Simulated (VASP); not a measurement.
# LiVO2 (R-3m) in VASP: notebook

The runs below take LiVO2 through single point, with PBEsol+U.

Program: VASP 6.6.1. These are calculated values, not measurements. Logs are shortened: lines on timing, memory, paths and dates and some standing lists are left out, and cuts for length are marked.

## Step 1: The cell of the first run

The structure is trigonal, space group R-3m (No. 166). The conventional cell has a = 2.837 Å, b = 2.837 Å, c = 14.773 Å, α = 90.00°, β = 90.00°, γ = 120.00°. Within 3.0 Å of Li (site symmetry -3m) lie 6 O at 2.12 Å and 6 Li at 2.84 Å and 6 V at 2.96 Å. V (site symmetry -3m) has 6 O at 1.98 Å within 2.6 Å. Within 2.6 Å of O (site symmetry 3m) lie 3 V at 1.98 Å and 3 Li at 2.12 Å.

## Step 2: Single point, PBEsol+U, collinear spin, ferromagnetic start

INCAR reads:

```
PREC     = Accurate       # precision mode
ENCUT    = 750            # plane-wave cutoff, eV
EDIFF    = 1E-6           # SCF threshold, eV
ISMEAR   = -1             # smearing method
SIGMA    = 0.15           # smearing width, eV
LREAL    = F              # projectors in reciprocal space
LASPH    = T              # aspherical terms in the spheres
NELM     = 200            # most SCF steps
ALGO     = Normal         # electronic algorithm
ISIF     = 2              # what is computed and relaxed
LWAVE    = F              # write WAVECAR
LCHARG   = F              # write CHGCAR
ISPIN    = 2              # spin polarisation
MAGMOM   = 0 1 0 0        # initial moments
LORBIT   = 11             # projections on sites
LMAXMIX  = 4              # l up to which the mixer works
LDAU     = T              # DFT+U
LDAUTYPE = 2            
LDAUL    = -1 2 -1        # shell
LDAUU    = 0 3 0          # U, eV
LDAUJ    = 0 0 0        
LDAUPRINT= 1            
GGA      = PS             # functional
NBANDS   = 26             # bands
GGA_COMPAT= F
```

KPOINTS reads:

```
Automatic mesh
0
Gamma
  10 10 10
```

POSCAR reads:

```
LiVO2
1.0
    1.4186500000      0.8190579594      4.9244666667
   -1.4186500000      0.8190579594      4.9244666667
    0.0000000000     -1.6381159188      4.9244666667
Li V O
1 1 2
Direct
    0.0000000000      0.0000000000      0.0000000000
    0.5000000000      0.5000000000      0.5000000000
    0.2418033333      0.2418033333      0.2418033333
    0.7581966667      0.7581966667      0.7581966667
```

Potentials or basis: VASP PAW PBE potentials, release 64 (Li_sv, V_sv, O).

Started as:

```
cat potpaw_PBE.64/Li_sv/POTCAR potpaw_PBE.64/V_sv/POTCAR potpaw_PBE.64/O/POTCAR > POTCAR
mpirun -np 1 vasp_std > vasp.out
```

OUTCAR:

```text
PREC = Accurate
   ENCUT = 750
   EDIFF = 1E-6
   ISMEAR = -1
   LREAL = F
   LASPH = T
   NELM = 200
   ISIF = 2
   ISPIN = 2
   LORBIT = 11
   GGA = PS

 ion  position               nearest neighbor table
   1  0.000  0.000  0.000-   4 2.12   4 2.12   3 2.12   3 2.12   4 2.12   3 2.12
   2  0.500  0.500  0.500-   3 1.98   3 1.98   4 1.98   4 1.98   3 1.98   4 1.98
   3  0.242  0.242  0.242-   2 1.98   2 1.98   2 1.98   1 2.12   1 2.12   1 2.12
   4  0.758  0.758  0.758-   2 1.98   2 1.98   2 1.98   1 2.12   1 2.12   1 2.12

  LATTYP: Found a trigonal (rhomboedric) cell.
 ALAT       =     5.1897780025
 COS(alpha) =     0.8505544600

  Lattice vectors:

 A1 = (   1.4186500000,   0.8190579594,   4.9244666667)
 A2 = (  -1.4186500000,   0.8190579594,   4.9244666667)
 A3 = (   0.0000000000,  -1.6381159188,   4.9244666667)

Analysis of symmetry for initial positions (statically):
=====================================================================
 Subroutine PRICEL returns:
 Original cell was already a primitive cell.

 Routine SETGRP: Setting up the symmetry group for a
 trigonal (rhombohedral) supercell.

 Subroutine GETGRP returns: Found 12 space group operations
 (whereof 12 operations were pure point group operations)
 out of a pool of 12 trial point group operations.

The static configuration has the point symmetry D_3d.

Analysis of symmetry for dynamics (positions and initial velocities):
=====================================================================
 Subroutine PRICEL returns:
 Original cell was already a primitive cell.

 Routine SETGRP: Setting up the symmetry group for a
 trigonal (rhombohedral) supercell.

 Subroutine GETGRP returns: Found 12 space group operations
 (whereof 12 operations were pure point group operations)
 out of a pool of 12 trial point group operations.

The dynamic configuration has the point symmetry D_3d.

Analysis of structural, dynamic, and magnetic symmetry:
=====================================================================
 Subroutine PRICEL returns:
[... 181 lines left out ...]
  o =  0.2212  v =  0.0000  0.0000  0.0000  0.0000  0.0000  0.6045  0.0000 -0.0000  0.7966 -0.0000      0.0000  0.0000  0.0000  0.0000  0.0000  0.0000  0.0000  0.0000  0.0000  0.0000
  o =  0.2212  v =  0.0000  0.0000  0.0000  0.0000  0.0000  0.0000  0.7966  0.0000  0.0000  0.6045      0.0000  0.0000  0.0000  0.0000  0.0000  0.0000  0.0000  0.0000  0.0000  0.0000
  o =  0.2643  v =  0.6442  0.0000  0.0000  0.7648  0.0000  0.0000  0.0000  0.0000  0.0000  0.0000      0.0000  0.0000  0.0000  0.0000  0.0000  0.0000  0.0000  0.0000  0.0000  0.0000
  o =  0.2643  v =  0.0000 -0.7648 -0.0000  0.0000 -0.6442  0.0000  0.0000  0.0000  0.0000  0.0000      0.0000  0.0000  0.0000  0.0000  0.0000  0.0000  0.0000  0.0000  0.0000  0.0000
  o =  0.8933  v = -0.7648  0.0000  0.0000  0.6442  0.0000  0.0000  0.0000  0.0000  0.0000  0.0000      0.0000  0.0000  0.0000  0.0000  0.0000  0.0000  0.0000  0.0000  0.0000  0.0000
  o =  0.8933  v =  0.0000 -0.6442  0.0000  0.0000  0.7648  0.0000  0.0000  0.0000  0.0000  0.0000      0.0000  0.0000  0.0000  0.0000  0.0000  0.0000  0.0000  0.0000  0.0000  0.0000

 number of electron      27.9999999 magnetization       1.9977780

 Free energy of the ion-electron system (eV)
  ---------------------------------------------------
  ext. energy  EPLUGINS =         0.00000000
  ---------------------------------------------------
  free energy    TOTEN  =       -28.86580253 eV

  energy without entropy =      -28.85848317  energy(sigma->0) =      -28.86214285

 E-fermi :   7.8771     XC(G=0): -11.9549

 val. band max:        7.1961866072   @ k =   0.5000   0.5000  -0.0000
 cond. band min:       8.4471147326   @ k =   0.5000   0.5000  -0.0000
 fundamental gap:      1.2509281254
 Fermi energy:         7.8771367452

 spin component 1

 k-point     1 :       0.0000    0.0000    0.0000
  band No.  band energies     occupation
      1     -57.8812      1.00000
      2     -37.4676      1.00000
      3     -32.1269      1.00000
      4     -31.5447      1.00000
      5     -31.5447      1.00000
      6     -12.9463      1.00000
[... 1385 lines left out ...]
     25      23.5742      0.00000
     26      25.7078      0.00000

 [... further k-points ...]

------------------------ aborting loop because EDIFF is reached ----------------------------------------

  FORCE on cell =-STRESS in cart. coord.  units (eV):
  Direction    XX          YY          ZZ          XY          YZ          ZX
  --------------------------------------------------------------------------------------
  -------------------------------------------------------------------------------------
  Total        4.3096491      4.3096491      1.5217053      0.0000000      0.0000000      0.0000000
  in kB      201.1185551    201.1185551     71.0134796      0.0000000      0.0000000      0.0000000
  external PRESSURE =     157.7501966 kB  Pullay stress =       0.0000000 kB

 VOLUME and BASIS-vectors are now :
 -----------------------------------------------------------------------------
  energy-cutoff  :      750.00
  volume of cell :       34.33
      direct lattice vectors                 reciprocal lattice vectors
     1.418650000  0.819057959  4.924466667     0.352447750  0.203485803  0.067689225
    -1.418650000  0.819057959  4.924466667    -0.352447750  0.203485803  0.067689225
     0.000000000 -1.638115919  4.924466667     0.000000000 -0.406971606  0.067689225

 POSITION                                       TOTAL-FORCE (eV/Angst)
 -----------------------------------------------------------------------------------
      0.00000      0.00000      0.00000        -0.000000     -0.000000     -0.000000
      0.00000      0.00000      7.38670         0.000000     -0.000000      0.000000
      0.00000      0.00000      3.57226        -0.000000     -0.000000      1.155852
      0.00000      0.00000     11.20114        -0.000000      0.000000     -1.155852
 -----------------------------------------------------------------------------------
    total drift:                                0.000000      0.000000     -0.000000

  FREE ENERGIE OF THE ION-ELECTRON SYSTEM (eV)
  ---------------------------------------------------
  free  energy   TOTEN  =       -28.8658025251 eV

  energy  without entropy=      -28.8584831700  energy(sigma->0) =      -28.86214285

 total charge

# of ion       s       p       d       tot
------------------------------------------
    1        2.017   0.056   0.000   2.073
    2        2.262   6.308   3.068  11.638
    3        1.546   3.533   0.000   5.079
    4        1.546   3.533   0.000   5.079
--------------------------------------------------
tot          7.372  13.430   3.068  23.869

 magnetization (x)

# of ion       s       p       d       tot
------------------------------------------
    1        0.000  -0.001   0.000  -0.001
    2        0.016   0.015   1.822   1.853
    3       -0.001   0.014   0.000   0.013
    4       -0.001   0.014   0.000   0.013
--------------------------------------------------
tot          0.014   0.042   1.822   1.878
```

Wall time 18 min (1 thread of Intel Xeon Platinum 8488C (Sapphire Rapids), shared host); peak memory 0.58 GiB.

What came out:

```yaml
Free_energy: -28.8658 eV
Pressure: 15.8 GPa
Largest_force: 1.156 eV/Å
Band_gap_on_the_k_mesh: 1.25 eV
Net_moment: 2.00 μB per cell
Site_moments: Li -0.00; V +1.85; O +0.01 μB
Valence_electrons_inside_the_program's_atomic_spheres: Li 2.07; V 11.64; O 5.08
```

Forces in eV/Å, atoms in the order of the input:
```
Li   0.000  0.000  0.000
V    0.000  0.000  0.000
O    0.000  0.000  1.156
O    0.000  0.000 -1.156
```

Eigenvalues of the final occupation matrices:
```csv
site,spin,trace,eigenvalues
site 2 d,1,2.47,0.15 0.26 0.26 0.89 0.89
site 2 d,2,0.64,0.06 0.06 0.07 0.22 0.22
```

Caveat: the stress differs along the axes, from 7 to 20 GPa; the PAW data sets were made with another functional, which shifts forces and pressure a little.

## Step 3: Single point, PBEsol+U, collinear spin, ferromagnetic start

INCAR reads:

```
SYSTEM = LiVO2
ALGO = Normal ; EDIFF = 1E-6
ENCUT = 750 ; GGA = PS
GGA_COMPAT = .False. ; ISIF = 2
ISMEAR = -1 ; ISPIN = 2
LASPH = .True. ; LCHARG = .False.
LDAU = .True. ; LDAUJ = 0 0 0
LDAUL = -1 2 -1 ; LDAUPRINT = 1
LDAUTYPE = 2 ; LDAUU = 0 4.5 0
LMAXMIX = 4 ; LORBIT = 11
LREAL = .False. ; LWAVE = .False.
MAGMOM = 0 1 0 0 ; NBANDS = 26
NELM = 200 ; PREC = Accurate
SIGMA = 0.15
```

KPOINTS reads:

```
k-points
0
Gamma
  10 10 10
  0 0 0
```

POSCAR is that of step 2.

Potentials or basis: VASP PAW PBE potentials, release 64 (Li_sv, V_sv, O).

Started as:

```
cat potpaw_PBE.64/Li_sv/POTCAR potpaw_PBE.64/V_sv/POTCAR potpaw_PBE.64/O/POTCAR > POTCAR
mpirun -np 1 vasp_std > vasp.out
```

Wall time 20 min (1 thread of Intel Xeon Platinum 8488C (Sapphire Rapids), shared host); peak memory 0.58 GiB.

It converged, with:

- Free energy: -27.9851 eV
- Pressure: 19.5 GPa
- Largest force: 1.306 eV/Å
- Band gap on the k mesh: 2.33 eV (least direct gap 2.36 eV)
- Net moment: 2.00 μB per cell
- Site moments: Li -0.00; V +1.88; O +0.01 μB
- Valence electrons inside the program's atomic spheres: Li 2.07; V 11.61; O 5.09

Forces on the atoms (eV/Å):
```
Li   0.000  0.000  0.000
V    0.000  0.000  0.000
O    0.000  0.000  1.306
O    0.000  0.000 -1.306
```

Stress tensor (GPa, compression positive):
```
24.68  0.00  0.00
 0.00 24.68  0.00
 0.00  0.00  9.08
```

Levels at points of the mesh, in eV from the valence-band top:
Spin up:
```
           k point  band 11  band 12  band 13  band 14  band 15  band 16  band 17  band 18  band 19  band 20
(0.00, 0.00, 0.00)    -2.39    -1.86    -1.86    -1.52    -1.52     2.51     4.76     4.76     5.45     7.61
(0.50, 0.00, 0.00)    -4.56    -3.32    -2.77    -0.87    -0.05     2.84     4.83     4.85     9.22     9.97
(0.50, 0.50, 0.00)    -3.93    -3.34    -3.02    -1.22    -0.03     2.81     5.02     5.35     6.79    11.48
(0.50, 0.50, 0.50)    -3.88    -1.92    -1.92    -1.50    -1.50     2.61     4.74     4.74     6.70     7.75
```
Spin down:
```
           k point  band 10  band 11  band 12  band 13  band 14  band 15  band 16  band 17
(0.00, 0.00, 0.00)    -3.84    -2.38    -1.79    -1.79     3.69     4.22     4.22     5.81
(0.50, 0.00, 0.00)    -4.66    -3.93    -3.22    -2.66     2.70     5.26     5.76     5.92
(0.50, 0.50, 0.00)    -3.73    -3.60    -3.27    -2.91     2.33     5.27     5.85     6.35
(0.50, 0.50, 0.50)    -3.80    -3.80    -1.86    -1.86     3.73     4.21     4.21     5.81
```

Eigenvalues of the final occupation matrices:
| site | spin | trace | eigenvalues |
| --- | --- | --- | --- |
| site 2 d | 1 | 2.46 | 0.11 0.26 0.26 0.92 0.92 |
| site 2 d | 2 | 0.60 | 0.06 0.06 0.06 0.21 0.21 |

Caveat: the stress differs along the axes, from 9 to 25 GPa; the PAW data sets were made with another functional, which shifts forces and pressure a little. A k mesh can miss the band edges.
